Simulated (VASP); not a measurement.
# NdSbO4 (Cmmm) in VASP: further runs

Runs on NdSbO4. Level: PBE. Tasks: single point.

Program: VASP 6.6.1. These are calculated values, not measurements. Logs are shortened: lines on timing, memory, paths and dates and some standing lists are left out, and cuts for length are marked.

### 1 The cell of the first run

Symmetry: Cmmm, No. 65, orthorhombic system. Conventional cell: a = 5.782 Å, b = 6.031 Å, c = 5.826 Å, α = 90.00°, β = 90.00°, γ = 90.00°. Within 3.0 Å of Nd (site symmetry mmm) lie 4 O at 2.27 Å. Within 2.5 Å of Sb (site symmetry mmm) lie 4 O at 1.92 Å. Within 2.5 Å of O (site symmetry m) lie 1 Sb at 1.92 Å and 1 Nd at 2.27 Å.

The cell was generated, and may not be a known phase.

### 2 Single point, PBE

Contents of INCAR:

```
SYSTEM = NdSbO4
  PREC = Accurate
  ENCUT = 600
  EDIFF = 1E-6
  ISMEAR = 0
  SIGMA = 0.15
  LREAL = .FALSE.
  LASPH = .TRUE.
  NELM = 200
  ALGO = Normal
  ISIF = 2
  LWAVE = .FALSE.
  LCHARG = .FALSE.
  GGA = PE
  NBANDS = 29
  GGA_COMPAT = .FALSE.
  LMAXMIX = 6
```

Contents of KPOINTS:

```
Automatic mesh
0
G
  3 3 2
  0 0 0
```

Contents of POSCAR:

```
NdSbO4
1.0
    3.0157225785     -2.8908308210      0.0000000000
    3.0157225785      2.8908308210      0.0000000000
    0.0000000000      0.0000000000      5.8259592589
Nd Sb O
1 1 4
Direct
    0.0000000000      0.0000000000      0.0000000000
    0.5000000000      0.5000000000      0.5000000000
    0.7219590691      0.7219590691      0.7368092139
    0.2780409309      0.2780409309      0.7368092139
    0.2780409309      0.2780409309      0.2631907861
    0.7219590691      0.7219590691      0.2631907861
```

Potentials or basis: VASP PAW PBE potentials, release 64 (Nd_3, Sb, O), 4f in core.

Started as:

```
cat potpaw_PBE.64/Nd_3/POTCAR potpaw_PBE.64/Sb/POTCAR potpaw_PBE.64/O/POTCAR > POTCAR
mpirun -np 1 vasp_std > vasp.out
```

OUTCAR:

```text
SYSTEM = NdSbO4
   PREC = Accurate
   ENCUT = 600
   EDIFF = 1E-6
   ISMEAR = 0
   LREAL = .FALSE.
   LASPH = .TRUE.
   NELM = 200
   ISIF = 2
   GGA = PE

 ion  position               nearest neighbor table
   1  0.000  0.000  0.000-   3 2.27   4 2.27   5 2.27   6 2.27
   2  0.500  0.500  0.500-   3 1.92   4 1.92   5 1.92   6 1.92
   3  0.722  0.722  0.737-   2 1.92   1 2.27
   4  0.278  0.278  0.737-   2 1.92   1 2.27
   5  0.278  0.278  0.263-   2 1.92   1 2.27
   6  0.722  0.722  0.263-   2 1.92   1 2.27

  LATTYP: Found a base centered orthorhombic cell.
 ALAT       =     5.7816616420
 B/A-ratio  =     1.0432027210
 C/A-ratio  =     1.0076617450

  Lattice vectors:

 A1 = (  -3.0157225785,  -2.8908308210,   0.0000000000)
 A2 = (   3.0157225785,  -2.8908308210,   0.0000000000)
 A3 = (   0.0000000000,   0.0000000000,   5.8259592589)

Analysis of symmetry for initial positions (statically):
=====================================================================
 Subroutine PRICEL returns:
 Original cell was already a primitive cell.

 Routine SETGRP: Setting up the symmetry group for a
 base centered orthorhombic supercell.

 Subroutine GETGRP returns: Found  8 space group operations
 (whereof  8 operations were pure point group operations)
 out of a pool of  8 trial point group operations.

The static configuration has the point symmetry D_2h.

Analysis of symmetry for dynamics (positions and initial velocities):
=====================================================================
 Subroutine PRICEL returns:
 Original cell was already a primitive cell.

 Routine SETGRP: Setting up the symmetry group for a
 base centered orthorhombic supercell.

 Subroutine GETGRP returns: Found  8 space group operations
 (whereof  8 operations were pure point group operations)
 out of a pool of  8 trial point group operations.

The dynamic configuration has the point symmetry D_2h.

 Subroutine INISYM returns: Found  8 space group operations
 (whereof  8 operations are pure point group operations),
 and found     1 'primitive' translations

----------------------------------------------------------------------------------------

                                     Primitive cell

  volume of cell :     101.5808

[... 78 lines left out ...]
   NELM   =    200;   NELMIN=  2; NELMDL= -5     # of ELM steps
   EDIFF  = 0.1E-05   stopping-criterion for ELM
   LREAL  =      F    real-space projection
   EDIFFG = 0.1E-04   stopping-criterion for IOM
   NSW    =      0    number of steps for IOM
   IBRION =     -1    ionic relax: 0-MD 1-quasi-New 2-CG
   NFREE  =      0    steps in history (QN), initial steepest desc. (CG)
   ISIF   =      2    stress and relaxation
   ISYM   =      2    0-nonsym 1-usesym 2-fastsym
   POTIM  = 0.5000    time-step for ionic-motion
   TEBEG  =    0.0;   TEEND  =   0.0 temperature during run
   PSTRESS=    0.0 pullay stress
   NELECT =      40.0000    total number of electrons
   NUPDOWN=      -1.0000    fix difference up-down
   EMIN   =  10.00;   EMAX   =-10.00  energy-range for DOS
   EFERMI =   0.00;   METHOD = LEGACY
   ISMEAR =     0;   SIGMA  =   0.15  broadening in eV -4-tet -1-fermi 0-gaus
   EFERMI_NEDOS =   21; number of points for ismear=-14 and -15
   IALGO  =     38    algorithm
   IMIX   =      4    mixing-type and parameters
     AMIX     =   0.40;   BMIX     =  1.00
     AMIX_MAG =   1.60;   BMIX_MAG =  1.00
  volume/ion in A,a.u.               =      16.93       114.25
  Fermi-wavevector in a.u.,A,eV,Ry     =   1.199935  2.267548 19.590262  1.439844
  Thomas-Fermi vector in A             =   2.335784
   LORBIT       =      0    0 simple, 1 ext, 2 COOP (PROOUT), +10 PAW based schemes
   GGA     = PE    functional components
   LHFCALC =     F    Hartree Fock is set to
   AEXX    =    0.0000 exact exchange contribution
   IVDW    =     0    specifies the selected vdW correction
   LEPSILON=     F    determine dielectric tensor
   LRPA    =     F    only Hartree local field effects (RPA)
 non-spin polarized calculation
 Gauss-broadening in eV      SIGMA  =   0.15
  energy-cutoff  :      600.00
  volume of cell :      101.58
 maximum number of plane-waves:      3425
 NGX is ok and might be reduce to    36
   NGX = 17   NGY = 17   NGZ = 23

 number of electron      40.0000005 magnetization

 Free energy of the ion-electron system (eV)
  ---------------------------------------------------
  ext. energy  EPLUGINS =         0.00000000
  ---------------------------------------------------
  free energy    TOTEN  =       -38.41522688 eV

  energy without entropy =      -38.41522688  energy(sigma->0) =      -38.41522688

 E-fermi :   3.0664     XC(G=0):  -9.5086

 val. band max:        2.4891854094   @ k =   0.0000   0.0000   0.0000
 cond. band min:       3.6297573984   @ k =   0.0000   0.0000   0.0000
 fundamental gap:      1.1405719891
 Fermi energy:         3.0663742954

 k-point     1 :       0.0000    0.0000    0.0000
  band No.  band energies     occupation
      1     -34.2120      2.00000
      2     -16.3786      2.00000
      3     -16.2160      2.00000
      4     -15.6475      2.00000
      5     -15.4195      2.00000
      6     -13.5108      2.00000
[... 245 lines left out ...]
     28      10.4128      0.00000
     29      12.3089      0.00000

------------------------ aborting loop because EDIFF is reached ----------------------------------------

  FORCE on cell =-STRESS in cart. coord.  units (eV):
  Direction    XX          YY          ZZ          XY          YZ          ZX
  --------------------------------------------------------------------------------------
  -------------------------------------------------------------------------------------
  Total        0.3204485     -0.0167358      0.1884845     -0.0000000      0.0000000      0.0000000
  in kB        5.0542577     -0.2639646      2.9728613     -0.0000000      0.0000000      0.0000000
  external PRESSURE =       2.5877181 kB  Pullay stress =       0.0000000 kB

 VOLUME and BASIS-vectors are now :
 -----------------------------------------------------------------------------
  energy-cutoff  :      600.00
  volume of cell :      101.58
      direct lattice vectors                 reciprocal lattice vectors
     3.015722579 -2.890830821  0.000000000     0.165797744 -0.172960658  0.000000000
     3.015722579  2.890830821  0.000000000     0.165797744  0.172960658  0.000000000
     0.000000000  0.000000000  5.825959259     0.000000000  0.000000000  0.171645553

 POSITION                                       TOTAL-FORCE (eV/Angst)
 -----------------------------------------------------------------------------------
      0.00000      0.00000      0.00000         0.000000      0.000000      0.000000
      3.01572      0.00000      2.91298         0.000000     -0.000000      0.000000
      4.35446      0.00000      4.29262         0.028267     -0.000000      0.022090
      1.67699      0.00000      4.29262        -0.028267     -0.000000      0.022090
      1.67699      0.00000      1.53334        -0.028267     -0.000000     -0.022090
      4.35446      0.00000      1.53334         0.028267     -0.000000     -0.022090
 -----------------------------------------------------------------------------------
    total drift:                                0.000000      0.000000     -0.000000

  FREE ENERGIE OF THE ION-ELECTRON SYSTEM (eV)
  ---------------------------------------------------
  free  energy   TOTEN  =       -38.4152268845 eV

  energy  without entropy=      -38.4152268773  energy(sigma->0) =      -38.41522688
```

OSZICAR:

```text
N       E                     dE             d eps       ncg     rms          rms(c)
DAV:   1     0.330329861997E+03    0.33033E+03   -0.21391E+04   464   0.145E+03
DAV:   2    -0.204126379659E+02   -0.35074E+03   -0.34032E+03   609   0.318E+02
DAV:   3    -0.468106770822E+02   -0.26398E+02   -0.26157E+02   547   0.938E+01
DAV:   4    -0.477624559197E+02   -0.95178E+00   -0.94878E+00   785   0.142E+01
DAV:   5    -0.477692691450E+02   -0.68132E-02   -0.68128E-02   555   0.122E+00    0.195E+01
DAV:   6    -0.386849086035E+02    0.90844E+01   -0.39177E+01   509   0.339E+01    0.933E+00
DAV:   7    -0.385149044771E+02    0.17000E+00   -0.24833E+00   519   0.929E+00    0.384E+00
DAV:   8    -0.384233884464E+02    0.91516E-01   -0.19744E-01   561   0.304E+00    0.139E+00
DAV:   9    -0.384129812205E+02    0.10407E-01   -0.35663E-02   674   0.139E+00    0.202E-01
DAV:  10    -0.384147491576E+02   -0.17679E-02   -0.50249E-03   561   0.434E-01    0.835E-02
DAV:  11    -0.384152004655E+02   -0.45131E-03   -0.80937E-04   605   0.165E-01    0.412E-02
DAV:  12    -0.384152253568E+02   -0.24891E-04   -0.76108E-05   563   0.586E-02    0.110E-02
DAV:  13    -0.384152273283E+02   -0.19715E-05   -0.10219E-05   617   0.188E-02    0.503E-03
DAV:  14    -0.384152268845E+02    0.44385E-06   -0.89162E-07   478   0.609E-03
   1 F= -.38415227E+02 E0= -.38415227E+02  d E =-.714545E-08
```

It took 60 s on 1 thread of Intel Xeon 8259CL, shared host; peak memory 0.25 GiB.

Results:

```yaml
Free_energy: -38.4152 eV
Pressure: 0.3 GPa
Largest_force: 0.036 eV/Å
Band_gap_on_the_k_mesh: 1.14 eV
```

Forces in eV/Å, atoms in the order of the input:
```
Nd   0.000  0.000  0.000
Sb   0.000  0.000  0.000
O    0.028  0.000  0.022
O   -0.028  0.000  0.022
O   -0.028  0.000 -0.022
O    0.028  0.000 -0.022
```

Caveat: the k points lie up to 0.54 Å⁻¹ apart; spin-orbit coupling is left out, which moves the levels of the heavy elements; the 4f electrons are frozen in the core, so they carry no moment and show no levels. Spin polarisation is off, so any magnetic state and its effect on volume and gap are missing.

### 3 Single point, PBE

This run uses another cell than the first one, of 18.60 Å³/atom.

Contents of INCAR:

```
  PREC = Accurate
  ENCUT = 600
  EDIFF = 1E-6
  ISMEAR = 0
  SIGMA = 0.15
  LREAL = F
  LASPH = T
  NELM = 200
  ALGO = Normal
  ISIF = 2
  LWAVE = F
  LCHARG = T
  GGA = PE
  LELF = T
  LVHAR = T
  NBANDS = 29
  GGA_COMPAT = F
  LMAXMIX = 6
```

Contents of KPOINTS:

```
regular mesh
0
Gamma
  3 3 3
```

Contents of POSCAR:

```
NdSbO4
1.0
    4.1401482267     -3.7763378744      0.0000000000
    4.1401482267      3.7763378744      0.0000000000
    0.0000000000      0.0000000000      3.5696147246
Nd Sb O
1 1 4
Direct
    0.0000000000      0.0000000000      0.5000000000
    0.5000000000      0.5000000000      0.0000000000
    0.1022713759      0.7137387581      0.0000000000
    0.8977286241      0.2862612419      0.0000000000
    0.7137387581      0.1022713759      0.0000000000
    0.2862612419      0.8977286241      0.0000000000
```

Potentials or basis: VASP PAW PBE potentials, release 64 (Nd_3, Sb, O), 4f in core.

Started as:

```
cat potpaw_PBE.64/Nd_3/POTCAR potpaw_PBE.64/Sb/POTCAR potpaw_PBE.64/O/POTCAR > POTCAR
mpirun -np 1 vasp_std > vasp.out
```

Run time: 63 s. Hardware: 1 thread of Intel Xeon 8259CL, shared host; peak memory 0.26 GiB.

Results (log left out):

```
Free energy            : -35.5634 eV
Pressure               : 0.1 GPa
Largest force          : 0.181 eV/Å
Band gap on the k mesh : zero (bands 20 and 21 overlap by 0.39 eV)
```

Forces in eV/Å, atoms in the order of the input:
```
Nd   0.000  0.000  0.000
Sb   0.000  0.000  0.000
O   -0.177 -0.040  0.000
O    0.177  0.040  0.000
O   -0.177  0.040  0.000
O    0.177 -0.040  0.000
```

Stress tensor (GPa, compression positive):
```
 0.75  0.00  0.00
 0.00 -0.50  0.00
 0.00  0.00  0.03
```

Levels at points of the mesh, in eV from the Fermi level:
```tsv
k point	band 16	band 17	band 18	band 19	band 20	band 21	band 22	band 23	band 24	band 25
(0.00, 0.00, 0.00)	-4.03	-2.83	-2.54	-2.40	0.39	1.31	1.89	2.56	2.71	2.88
```

Caveat: the k points lie up to 0.59 Å⁻¹ apart; spin-orbit coupling is left out, which moves the levels of the heavy elements; the 4f electrons are frozen in the core, so they carry no moment and show no levels; the run has no spin polarisation. Spin polarisation is off, so any magnetic state and its effect on volume and gap are missing.

### 4 Single point, PBE

This run uses another cell than the first one, of 14.80 Å³/atom.

Contents of INCAR:

```
PREC = Accurate
ENCUT = 600
EDIFF = 1E-6
ISMEAR = 0
SIGMA = 0.15
LREAL = False
LASPH = True
NELM = 200
ALGO = Normal
ISIF = 2
LWAVE = False
LCHARG = False
GGA = PE
NBANDS = 29
GGA_COMPAT = False
LMAXMIX = 6
```

Contents of KPOINTS:

```
regular mesh
0
Gamma
  3 3 4
```

Contents of POSCAR:

```
NdSbO4
1.0
    3.7295066721     -3.5590414453      0.0000000000
    3.7295066721      3.5590414453      0.0000000000
    0.0000000000      0.0000000000      3.3448548868
Nd Sb O
1 1 4
Direct
    0.5000000000      0.5000000000      0.0000000000
    0.0000000000      0.0000000000      0.5000000000
    0.8252737248      0.8252737248      0.0000000000
    0.1747262752      0.1747262752      0.0000000000
    0.2746312384      0.7253687616      0.5000000000
    0.7253687616      0.2746312384      0.5000000000
```

Started as:

```
cat potpaw_PBE.64/Nd_3/POTCAR potpaw_PBE.64/Sb/POTCAR potpaw_PBE.64/O/POTCAR > POTCAR
mpirun -np 1 vasp_std > vasp.out
```

It took 87 s on 1 thread of Intel Xeon 8259CL, shared host; peak memory 0.23 GiB.

Results (log left out):

```yaml
Free_energy: -41.7504 eV
Pressure: -0.2 GPa
Largest_force: 0.045 eV/Å
Band_gap_on_the_k_mesh: 0.95 eV (least direct gap 0.96 eV)
```

Forces in eV/Å, atoms in the order of the input:
```
Nd   0.000  0.000  0.000
Sb   0.000  0.000  0.000
O    0.045  0.000  0.000
O   -0.045  0.000  0.000
O    0.000 -0.034  0.000
O    0.000  0.034  0.000
```

Stress tensor (GPa, compression positive):
```
-0.33  0.00  0.00
 0.00  0.34  0.00
 0.00  0.00 -0.57
```

Levels at points of the mesh, in eV from the valence-band top:
```tsv
k point	band 16	band 17	band 18	band 19	band 20	band 21	band 22	band 23	band 24	band 25
(0.00, 0.00, 0.00)	-1.66	-0.81	-0.70	-0.69	-0.01	0.95	4.21	4.64	6.74	7.16
(0.00, 0.00, 0.50)	-1.56	-1.46	-1.40	-0.63	0.00	4.47	5.00	6.05	6.85	8.26
```

Caveat: the k points lie up to 0.47 Å⁻¹ apart; spin-orbit coupling is left out, which moves the levels of the heavy elements; the 4f electrons are frozen in the core, so they carry no moment and show no levels. A k mesh can miss the band edges.

### 5 Summary

```tsv
cell	k mesh	gap on the mesh (eV)	pressure (GPa)	largest force (eV/Å)
a = 4.177, b = 4.177, c = 5.826 Å, angles 90.0, 90.0, 87.6°, 6 atoms, atomic positions A	3 × 3 × 2	1.14	0.3	0.04
a = 5.604, b = 5.604, c = 3.570 Å, angles 90.0, 90.0, 84.7°, 6 atoms, atomic positions B	3 × 3 × 3	none	0.1	0.18
a = 5.155, b = 5.155, c = 3.345 Å, angles 90.0, 90.0, 87.3°, 6 atoms, atomic positions C	3 × 3 × 4	0.95	-0.2	0.04
```

Alike in all rows: task single point; level PBE; potentials or basis VASP PAW PBE potentials, release 64 (Nd_3, Sb, O), 4f in core; no spin polarisation; cutoff (eV) 600; smearing gaussian 0.15 eV.

Caveats: all runs use coarse meshes; spin-orbit coupling is left out, which moves the levels of the heavy elements; the 4f electrons are frozen in the core, so they carry no moment and show no levels; the run has no spin polarisation (at least some runs).

Total energies depend on the potentials used, so only differences within one code and one set of settings carry meaning.

The gap in the log of VASP goes by the Fermi energy; the results here count the filled bands.